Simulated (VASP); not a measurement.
# Gap, carriers and strain in CaS (Fm-3m), part 2 of 8

Wanted: where the band edges of CaS lie, how heavy the carriers are and how strain moves the gap. The start is a cell from a database of measured crystal structures.

VASP 6.6.1, plane waves and PAW; the level of theory is named at each step.

So far, least gap on mesh and path (eV): step 3 (bands on a dense mesh) 2.35.

The database entry behind the starting cell differs from later determinations by our own check (0.1 to 0.3 % short, probably kX units), so it need not match the best structure at ambient conditions.

## Step 4: Effective masses

Level of this step: PBE; plane waves and PAW (Ca_sv, S) (VASP).

Masses follow from the curvature at each edge; two step lengths test the parabola and the numerical noise.

The input, INCAR:

```
SYSTEM = CaS
PREC = Accurate
ENCUT = 400
EDIFF = 1E-08
NELM = 100
ISMEAR = 0
SIGMA = 0.02
LREAL = .FALSE.
ALGO = Normal
GGA = PE
NBANDS = 14
LORBIT = 11
LWAVE = .FALSE.
LCHARG = .FALSE.
KPAR = 4
```

The input, POSCAR:

```
CaS
1.0
    0.0000000000      2.8430000000      2.8430000000
    2.8430000000      0.0000000000      2.8430000000
    2.8430000000      2.8430000000      0.0000000000
Ca S
1 1
Direct
    0.0000000000      0.0000000000      0.0000000000
    0.5000000000      0.5000000000      0.5000000000
```

The input, KPOINTS:

```
Automatic mesh
0
Gamma
8 8 8
0 0 0
```

The input, KPOINTS_OPT:

```
points round the band edges
26
Reciprocal
  0.0000000000   0.0000000000   0.0000000000 1
  0.5000000000   0.5000000000   0.0000000000 1
 -0.0000000000  -0.0036198200  -0.0036198200 1
  0.0000000000   0.0036198200   0.0036198200 1
 -0.0036198200   0.0000000000  -0.0036198200 1
  0.0036198200   0.0000000000   0.0036198200 1
 -0.0036198200  -0.0036198200   0.0000000000 1
  0.0036198200   0.0036198200   0.0000000000 1
 -0.0000000000  -0.0135743251  -0.0135743251 1
  0.0000000000   0.0135743251   0.0135743251 1
 -0.0135743251   0.0000000000  -0.0135743251 1
  0.0135743251   0.0000000000   0.0135743251 1
 -0.0135743251  -0.0135743251   0.0000000000 1
  0.0135743251   0.0135743251   0.0000000000 1
  0.5000000000   0.4963801800  -0.0036198200 1
  0.5000000000   0.5036198200   0.0036198200 1
  0.4963801800   0.5000000000  -0.0036198200 1
  0.5036198200   0.5000000000   0.0036198200 1
  0.4963801800   0.4963801800   0.0000000000 1
  0.5036198200   0.5036198200   0.0000000000 1
  0.5000000000   0.4864256749  -0.0135743251 1
  0.5000000000   0.5135743251   0.0135743251 1
  0.4864256749   0.5000000000  -0.0135743251 1
  0.5135743251   0.5000000000   0.0135743251 1
  0.4864256749   0.4864256749   0.0000000000 1
  0.5135743251   0.5135743251   0.0000000000 1
```

PAW data sets: Ca_sv and S (PBE family, release 64).

Command:

```
mpirun -np 4 vasp_std
```

Log:

```text
[... set-up lines as in an earlier step ...]
 entering main loop
       N       E                     dE             d eps       ncg     rms          rms(c)
[... 11 cycles as in an earlier step ...]
DAV:  12    -0.103622595616E+02    0.65638E-06   -0.43933E-06  1142   0.144E-02    0.781E-03
DAV:  13    -0.103622592968E+02    0.26473E-06   -0.85751E-07   956   0.648E-03    0.208E-03
DAV:  14    -0.103622592518E+02    0.44994E-07   -0.20170E-08   980   0.112E-03    0.148E-03
DAV:  15    -0.103622592896E+02   -0.37750E-07   -0.94272E-09   554   0.670E-04    0.391E-04
DAV:  16    -0.103622592990E+02   -0.93880E-08   -0.93123E-10   454   0.244E-04
   1 F= -.10362259E+02 E0= -.10362259E+02  d E =-.743218E-63
 Start KPOINTS_OPT (optional k-point list driver)
k-point batch [1-26\26]
       N       E                     dE             ncg
DAV:   1    -0.184365080797E+04   -0.87726E+04      728
DAV:   2    -0.456919938405E+04   -0.27255E+04      968
DAV:   3    -0.466571122220E+04   -0.96512E+02      878
DAV:   4    -0.466942610471E+04   -0.37149E+01     1066
DAV:   5    -0.466946181127E+04   -0.35707E-01      832
DAV:   6    -0.466946227109E+04   -0.45982E-03     1054
DAV:   7    -0.466946227386E+04   -0.27620E-05      856
DAV:   8    -0.466946227392E+04   -0.60469E-07      914
DAV:   9    -0.466946227392E+04   -0.25138E-08      598
```

It took 4.2 s on 4 MPI ranks of AMD EPYC 9R45, shared host; peak memory 0.54 GiB; 13 s of CPU time.

Parts of OUTCAR (step 4):

```text
The static configuration has the point symmetry O_h .

 Found     29 irreducible k-points:

   NELECT =      16.0000    total number of electrons

 E-fermi :   2.9956

 k-point     1 :       0.0000    0.0000    0.0000
  band No.  band energies     occupation
    ...
      4     -17.3993      2.00000
      5      -8.5795      2.00000
      6       2.7626      2.00000
      7       2.7626      2.00000
      8       2.7626      2.00000
      9       6.9258      0.00000
     10       6.9258      0.00000
     11       6.9258      0.00000
     12       6.9386      0.00000
     13       7.5254      0.00000
    ...

 k-point     2 :       0.1250    0.0000    0.0000
  band No.  band energies     occupation
    ...
      4     -17.4013      2.00000
      5      -8.4705      2.00000
      6       2.0998      2.00000
      7       2.5352      2.00000
      8       2.5352      2.00000
      9       6.9239      0.00000
     10       7.1559      0.00000
     11       7.1559      0.00000
     12       7.7086      0.00000
     13       7.9366      0.00000
    ...

  Total        0.2776339      0.2776339      0.2776339      0.0000000      0.0000000      0.0000000
  in kB        9.6788215      9.6788215      9.6788215      0.0000000      0.0000000      0.0000000
  external PRESSURE =       9.6788215 kB  Pullay stress =       0.0000000 kB

 POSITION                                       TOTAL-FORCE (eV/Angst)
 -----------------------------------------------------------------------------------
      0.00000      0.00000      0.00000        -0.000000      0.000000      0.000000
      2.84300      2.84300      2.84300         0.000000     -0.000000     -0.000000
 -----------------------------------------------------------------------------------
    total drift:                                0.000000      0.000000      0.000000

  FREE ENERGIE OF THE ION-ELECTRON SYSTEM (eV)
  ---------------------------------------------------
  free  energy   TOTEN  =       -10.3622592990 eV

  energy  without entropy=      -10.3622592990  energy(sigma->0) =      -10.36225930

[... 9 parts as in an earlier step ...]

[... 5 further parts left out ...]
```

Numbers from this step:

| Property | Result |
| --- | --- |
| SCF cycles | 16 |
| bands | 14 |
| irreducible k-points | 29 |
| Fermi energy | 2.996 eV |
| pressure | 0.9679 GPa |

Central differences; holes have negative curvature. Effective masses along the Cartesian axes:

| edge | band from the gap | direction | step (Å⁻¹) | mass (electron masses) |
| --- | --- | --- | --- | --- |
| VBM | -1 | x | 0.008 | -1.2 |
| VBM | -2 | x | 0.008 | -1.201 |
| VBM | -3 | x | 0.008 | -0.2261 |
| VBM | -1 | y | 0.008 | -1.2 |
| VBM | -2 | y | 0.008 | -1.201 |
| VBM | -3 | y | 0.008 | -0.2261 |
| VBM | -1 | z | 0.008 | -1.2 |
| VBM | -2 | z | 0.008 | -1.201 |
| VBM | -3 | z | 0.008 | -0.2261 |
| VBM | -1 | x | 0.03 | -1.203 |
| VBM | -2 | x | 0.03 | -1.203 |
| VBM | -3 | x | 0.03 | -0.2273 |
| VBM | -1 | y | 0.03 | -1.203 |
| VBM | -2 | y | 0.03 | -1.203 |
| VBM | -3 | y | 0.03 | -0.2273 |
| VBM | -1 | z | 0.03 | -1.203 |
| VBM | -2 | z | 0.03 | -1.203 |
| VBM | -3 | z | 0.03 | -0.2273 |
| CBM | 1 | x | 0.008 | 0.31 |
| CBM | 1 | y | 0.008 | 0.31 |
| CBM | 1 | z | 0.008 | 1.443 |
| CBM | 1 | x | 0.03 | 0.3097 |
| CBM | 1 | y | 0.03 | 0.3097 |
| CBM | 1 | z | 0.03 | 1.421 |

The run ends at a pressure of 0.97 GPa.

## Step 5: Bands with spin-orbit coupling

This step: PBE, spin-orbit coupling; plane waves and PAW (Ca_sv, S) (VASP 6.6.1).

Spin-orbit coupling can split and shift the band edges, more so for heavy elements, so the bands are solved again with spinors.

The input, INCAR:

```
SYSTEM = CaS
PREC = Accurate
ENCUT = 400
EDIFF = 1E-06
NELM = 100
ISMEAR = 0
SIGMA = 0.02
LREAL = .FALSE.
ALGO = Normal
GGA = PE
LNONCOLLINEAR = .TRUE.
MAGMOM = 0 0 0 0 0 0
NBANDS = 28
GGA_COMPAT = .FALSE.
LASPH = .TRUE.
LSORBIT = .TRUE.
LORBIT = 11
LWAVE = .FALSE.
LCHARG = .FALSE.
KPAR = 4
ISIF = 2
```

POSCAR is that of step 4.

KPOINTS is that of step 4.

The input, KPOINTS_OPT:

```
Line mode
16
Line-mode
Reciprocal
  0.00000000   0.00000000   0.00000000 GAMMA
  0.50000000   0.00000000   0.50000000 X

  0.50000000   0.00000000   0.50000000 X
  0.50000000   0.25000000   0.75000000 W

  0.50000000   0.25000000   0.75000000 W
  0.37500000   0.37500000   0.75000000 K

  0.37500000   0.37500000   0.75000000 K
  0.00000000   0.00000000   0.00000000 GAMMA

  0.00000000   0.00000000   0.00000000 GAMMA
  0.50000000   0.50000000   0.50000000 L

  0.50000000   0.50000000   0.50000000 L
  0.62500000   0.25000000   0.62500000 U

  0.62500000   0.25000000   0.62500000 U
  0.50000000   0.25000000   0.75000000 W

  0.50000000   0.25000000   0.75000000 W
  0.50000000   0.50000000   0.50000000 L

  0.50000000   0.50000000   0.50000000 L
  0.37500000   0.37500000   0.75000000 K

  0.62500000   0.25000000   0.62500000 U
  0.50000000   0.00000000   0.50000000 X
```

Command:

```
mpirun -np 4 vasp_ncl
```

Log:

```text
[... set-up lines as in an earlier step ...]
 entering main loop
       N       E                     dE             d eps       ncg     rms          rms(c)
DAV:   1     0.118693570624E+03    0.11869E+03   -0.64962E+03  1624   0.889E+02
DAV:   2    -0.254323540220E+01   -0.12124E+03   -0.11525E+03  1824   0.272E+02
DAV:   3    -0.102699461852E+02   -0.77267E+01   -0.76544E+01  2600   0.611E+01
DAV:   4    -0.106154878679E+02   -0.34554E+00   -0.34353E+00  2412   0.104E+01
DAV:   5    -0.106217865257E+02   -0.62987E-02   -0.62982E-02  2288   0.124E+00    0.505E+00
DAV:   6    -0.103667207192E+02    0.25507E+00   -0.47208E-01  1928   0.346E+00    0.338E+00
DAV:   7    -0.103595285139E+02    0.71922E-02   -0.12334E-01  2152   0.219E+00    0.181E+00
DAV:   8    -0.103660448454E+02   -0.65163E-02   -0.20864E-02  1808   0.118E+00    0.320E-01
DAV:   9    -0.103658468439E+02    0.19800E-03   -0.99507E-04  2112   0.283E-01    0.152E-01
DAV:  10    -0.103659529129E+02   -0.10607E-03   -0.29954E-04  2484   0.108E-01    0.601E-02
DAV:  11    -0.103661158351E+02   -0.16292E-03   -0.13656E-04  1860   0.765E-02    0.156E-02
DAV:  12    -0.103661291189E+02   -0.13284E-04   -0.24917E-05  1868   0.440E-02    0.209E-02
DAV:  13    -0.103661296783E+02   -0.55945E-06   -0.12053E-06  1772   0.834E-03
   1 F= -.10366130E+02 E0= -.10366130E+02  d E =-.297272E-48  mag=     0.0000    -0.0000     0.0000
 Start KPOINTS_OPT (optional k-point list driver)
k-point batch [1-29\160]
       N       E                     dE             ncg
DAV:   1    -0.167341406528E+04   -0.11721E+05     1632
DAV:   2    -0.512079019869E+04   -0.34474E+04     1916
DAV:   3    -0.532295912545E+04   -0.20217E+03     2464
DAV:   4    -0.533104445032E+04   -0.80853E+01     2296
DAV:   5    -0.533121521431E+04   -0.17076E+00     2216
DAV:   6    -0.533121648048E+04   -0.12662E-02     2196
DAV:   7    -0.533121650388E+04   -0.23404E-04     2248
DAV:   8    -0.533121650439E+04   -0.50275E-06     1580
[...]
k-point batch [146-160\160]
       N       E                     dE             ncg
DAV:   1     0.550338321041E+04   -0.83107E+04      848
DAV:   2     0.380959694384E+04   -0.16938E+04      956
DAV:   3     0.370952610189E+04   -0.10007E+03     1288
DAV:   4     0.370625286051E+04   -0.32732E+01     1180
DAV:   5     0.370618396443E+04   -0.68896E-01     1148
DAV:   6     0.370618344183E+04   -0.52260E-03     1112
DAV:   7     0.370618343147E+04   -0.10361E-04     1164
DAV:   8     0.370618343116E+04   -0.30905E-06      828
```

It took 39 s on 4 MPI ranks; peak memory 1 GiB; 2.2 min of CPU time.

OUTCAR, selected parts (step 5):

```text
   k-points           NKPTS =     29   k-points in BZ     NKDIM =     29   number of bands    NBANDS=     28

   NELECT =      16.0000    total number of electrons

 E-fermi :   2.9950

 k-point     1 :       0.0000    0.0000    0.0000
  band No.  band energies     occupation
    ...
     12       2.6997      1.00000
     13       2.7933      1.00000
     14       2.7933      1.00000
     15       2.7933      1.00000
     16       2.7933      1.00000
     17       6.9241      0.00000
     18       6.9241      0.00000
     19       6.9241      0.00000
     20       6.9241      0.00000
     21       6.9312      0.00000
    ...

  Total        0.2779381      0.2779381      0.2779381      0.0000000      0.0000000      0.0000000
  in kB        9.6894257      9.6894257      9.6894257      0.0000000      0.0000000      0.0000000
  external PRESSURE =       9.6894257 kB  Pullay stress =       0.0000000 kB

 POSITION                                       TOTAL-FORCE (eV/Angst)
 -----------------------------------------------------------------------------------
      0.00000      0.00000      0.00000        -0.000000      0.000000     -0.000000
      2.84300      2.84300      2.84300         0.000000     -0.000000      0.000000
 -----------------------------------------------------------------------------------
    total drift:                                0.000000      0.000000      0.000000

  FREE ENERGIE OF THE ION-ELECTRON SYSTEM (eV)
  ---------------------------------------------------
  free  energy   TOTEN  =       -10.3661296783 eV

  energy  without entropy=      -10.3661296783  energy(sigma->0) =      -10.36612968

 Spin-Orbit-Coupling matrix elements
 Ion:    1  E_soc:     -0.0058044
 Ion:    2  E_soc:     -0.0016944

 magnetization (x)
# of ion       s       p       d       tot
------------------------------------------
    1        0.000  -0.000  -0.000  -0.000
    2       -0.000   0.000   0.000  -0.000
--------------------------------------------------
tot         -0.000  -0.000  -0.000  -0.000

 magnetization (y)
# of ion       s       p       d       tot
------------------------------------------
    1        0.000   0.000   0.000   0.000
    2       -0.000   0.000   0.000  -0.000
--------------------------------------------------
tot         -0.000   0.000   0.000  -0.000

 magnetization (z)
# of ion       s       p       d       tot
------------------------------------------
    1        0.000  -0.000   0.000   0.000
    2        0.000   0.000   0.000   0.000
--------------------------------------------------
tot          0.000  -0.000   0.000   0.000

[... 8 parts as in an earlier step ...]

[... 8 further parts left out ...]
```

LASPH is on here and off in the session's scalar semilocal runs, so a comparison with those holds both changes.

Numbers from this step:

| Quantity | Value |
| --- | --- |
| SCF cycles | 13 |
| bands | 28 |
| free energy (TOTEN) | -10.37 eV |
| Fermi energy | 2.995 eV |
| pressure | 0.9689 GPa |
| least gap on mesh and path | 2.315 eV |
| least direct gap on mesh and path | 3.124 eV |
| least direct gap at k | 0.5, 0, 0.5 |

The spin moment in the PAW sphere vanishes on all atoms.

On-site spin-orbit energy by atom:

```csv
atom,on-site spin-orbit energy (eV)
Ca1,-0.0058
S2,-0.0017
```

Electronic bands along the path, in eV, zero at the valence-band top; v1 is the highest filled band, c1 the lowest empty one:

| point | v4 | v3 | v2 | v1 | c1 | c2 | c3 | c4 |
| --- | --- | --- | --- | --- | --- | --- | --- | --- |
| Γ | 0.00 | 0.00 | 0.00 | 0.00 | 4.13 | 4.13 | 4.13 | 4.13 |
| 0.53 of the way | -0.63 | -0.63 | -0.57 | -0.57 | 2.98 | 2.98 | 5.17 | 5.17 |
| X | -0.87 | -0.87 | -0.81 | -0.81 | 2.31 | 2.31 | 5.58 | 5.58 |
| 0.53 of the way | -1.30 | -1.30 | -1.25 | -1.25 | 3.22 | 3.22 | 5.82 | 5.82 |
| W | -1.81 | -1.81 | -1.59 | -1.59 | 4.79 | 4.79 | 4.81 | 4.81 |
| 0.53 of the way | -1.86 | -1.86 | -1.25 | -1.25 | 3.95 | 3.95 | 5.72 | 5.72 |
| K | -1.91 | -1.91 | -1.06 | -1.06 | 3.65 | 3.65 | 6.29 | 6.29 |
| 0.53 of the way | -0.88 | -0.88 | -0.82 | -0.82 | 4.52 | 4.52 | 4.83 | 4.83 |
| Γ | 0.00 | 0.00 | 0.00 | 0.00 | 4.13 | 4.13 | 4.13 | 4.13 |
| 0.53 of the way | -0.79 | -0.79 | -0.74 | -0.74 | 4.30 | 4.30 | 5.04 | 5.04 |
| L | -1.22 | -1.22 | -1.18 | -1.18 | 5.20 | 5.20 | 6.05 | 6.05 |
| 0.53 of the way | -1.53 | -1.53 | -1.16 | -1.16 | 4.74 | 4.74 | 5.76 | 5.76 |
| U | -1.91 | -1.91 | -1.06 | -1.06 | 3.65 | 3.65 | 6.29 | 6.29 |
| 0.53 of the way | -1.85 | -1.85 | -1.30 | -1.30 | 4.04 | 4.04 | 5.61 | 5.61 |
| W | -1.81 | -1.81 | -1.59 | -1.59 | 4.79 | 4.79 | 4.81 | 4.81 |
| 0.47 of the way | -1.57 | -1.57 | -1.21 | -1.21 | 4.94 | 4.94 | 5.22 | 5.22 |
| L | -1.22 | -1.22 | -1.18 | -1.18 | 5.20 | 5.20 | 6.05 | 6.05 |
| 0.47 of the way | -1.46 | -1.46 | -1.17 | -1.17 | 4.87 | 4.87 | 5.75 | 5.75 |
| K | -1.91 | -1.91 | -1.06 | -1.06 | 3.65 | 3.65 | 6.29 | 6.29 |
| jump to U | -1.91 | -1.91 | -1.06 | -1.06 | 3.65 | 3.65 | 6.29 | 6.29 |
| 0.47 of the way | -1.27 | -1.27 | -0.92 | -0.92 | 2.78 | 2.78 | 5.89 | 5.89 |
| X | -0.87 | -0.87 | -0.81 | -0.81 | 2.31 | 2.31 | 5.58 | 5.58 |

Of the projections kept (Ca, S), the largest for each band there; the rest of the weight can lie on other orbitals:

```csv
point,v4,v3,v2,v1,c1,c2,c3,c4
Γ,S 0.98,S 0.98,S 0.98,S 0.98,Ca 1.00,Ca 1.00,Ca 1.00,Ca 1.00
X,S 0.94,S 0.94,S 0.94,S 0.94,Ca 1.00,Ca 1.00,Ca 1.00,Ca 1.00
W,S 0.87,S 0.87,S 0.86,S 0.86,Ca 0.84,Ca 0.84,Ca 0.84,Ca 0.84
K,S 0.86,S 0.86,S 0.88,S 0.88,Ca 0.87,Ca 0.87,Ca 0.90,Ca 0.90
Γ,S 0.98,S 0.98,S 0.98,S 0.98,Ca 1.00,Ca 1.00,Ca 1.00,Ca 1.00
L,S 0.82,S 0.82,S 0.82,S 0.82,S 0.51,S 0.51,Ca 0.87,Ca 0.87
```

(Continued in part 3 of 8.)

[Lines on the potential files, build, host, timing and source positions are cut from VASP's logs without a mark.]

[Logs are printed without paths, hosts, clocks, repeated set-up lines and the standing remarks that a program may print on its own settings, such as how far it seeks lower states.]

[Hosts, paths, dates, database ids (printed as entryN), source tags and the programs' standing remarks are cut or masked in the printed files.]

[In band tables of VASP the shares of atoms and orbitals are scaled to a sum of 1 inside the atoms' spheres.]

[Gaps and slopes under strain along one axis are those of the sampled path and mesh points; where strain splits equal valleys, another of them can be the edge.]
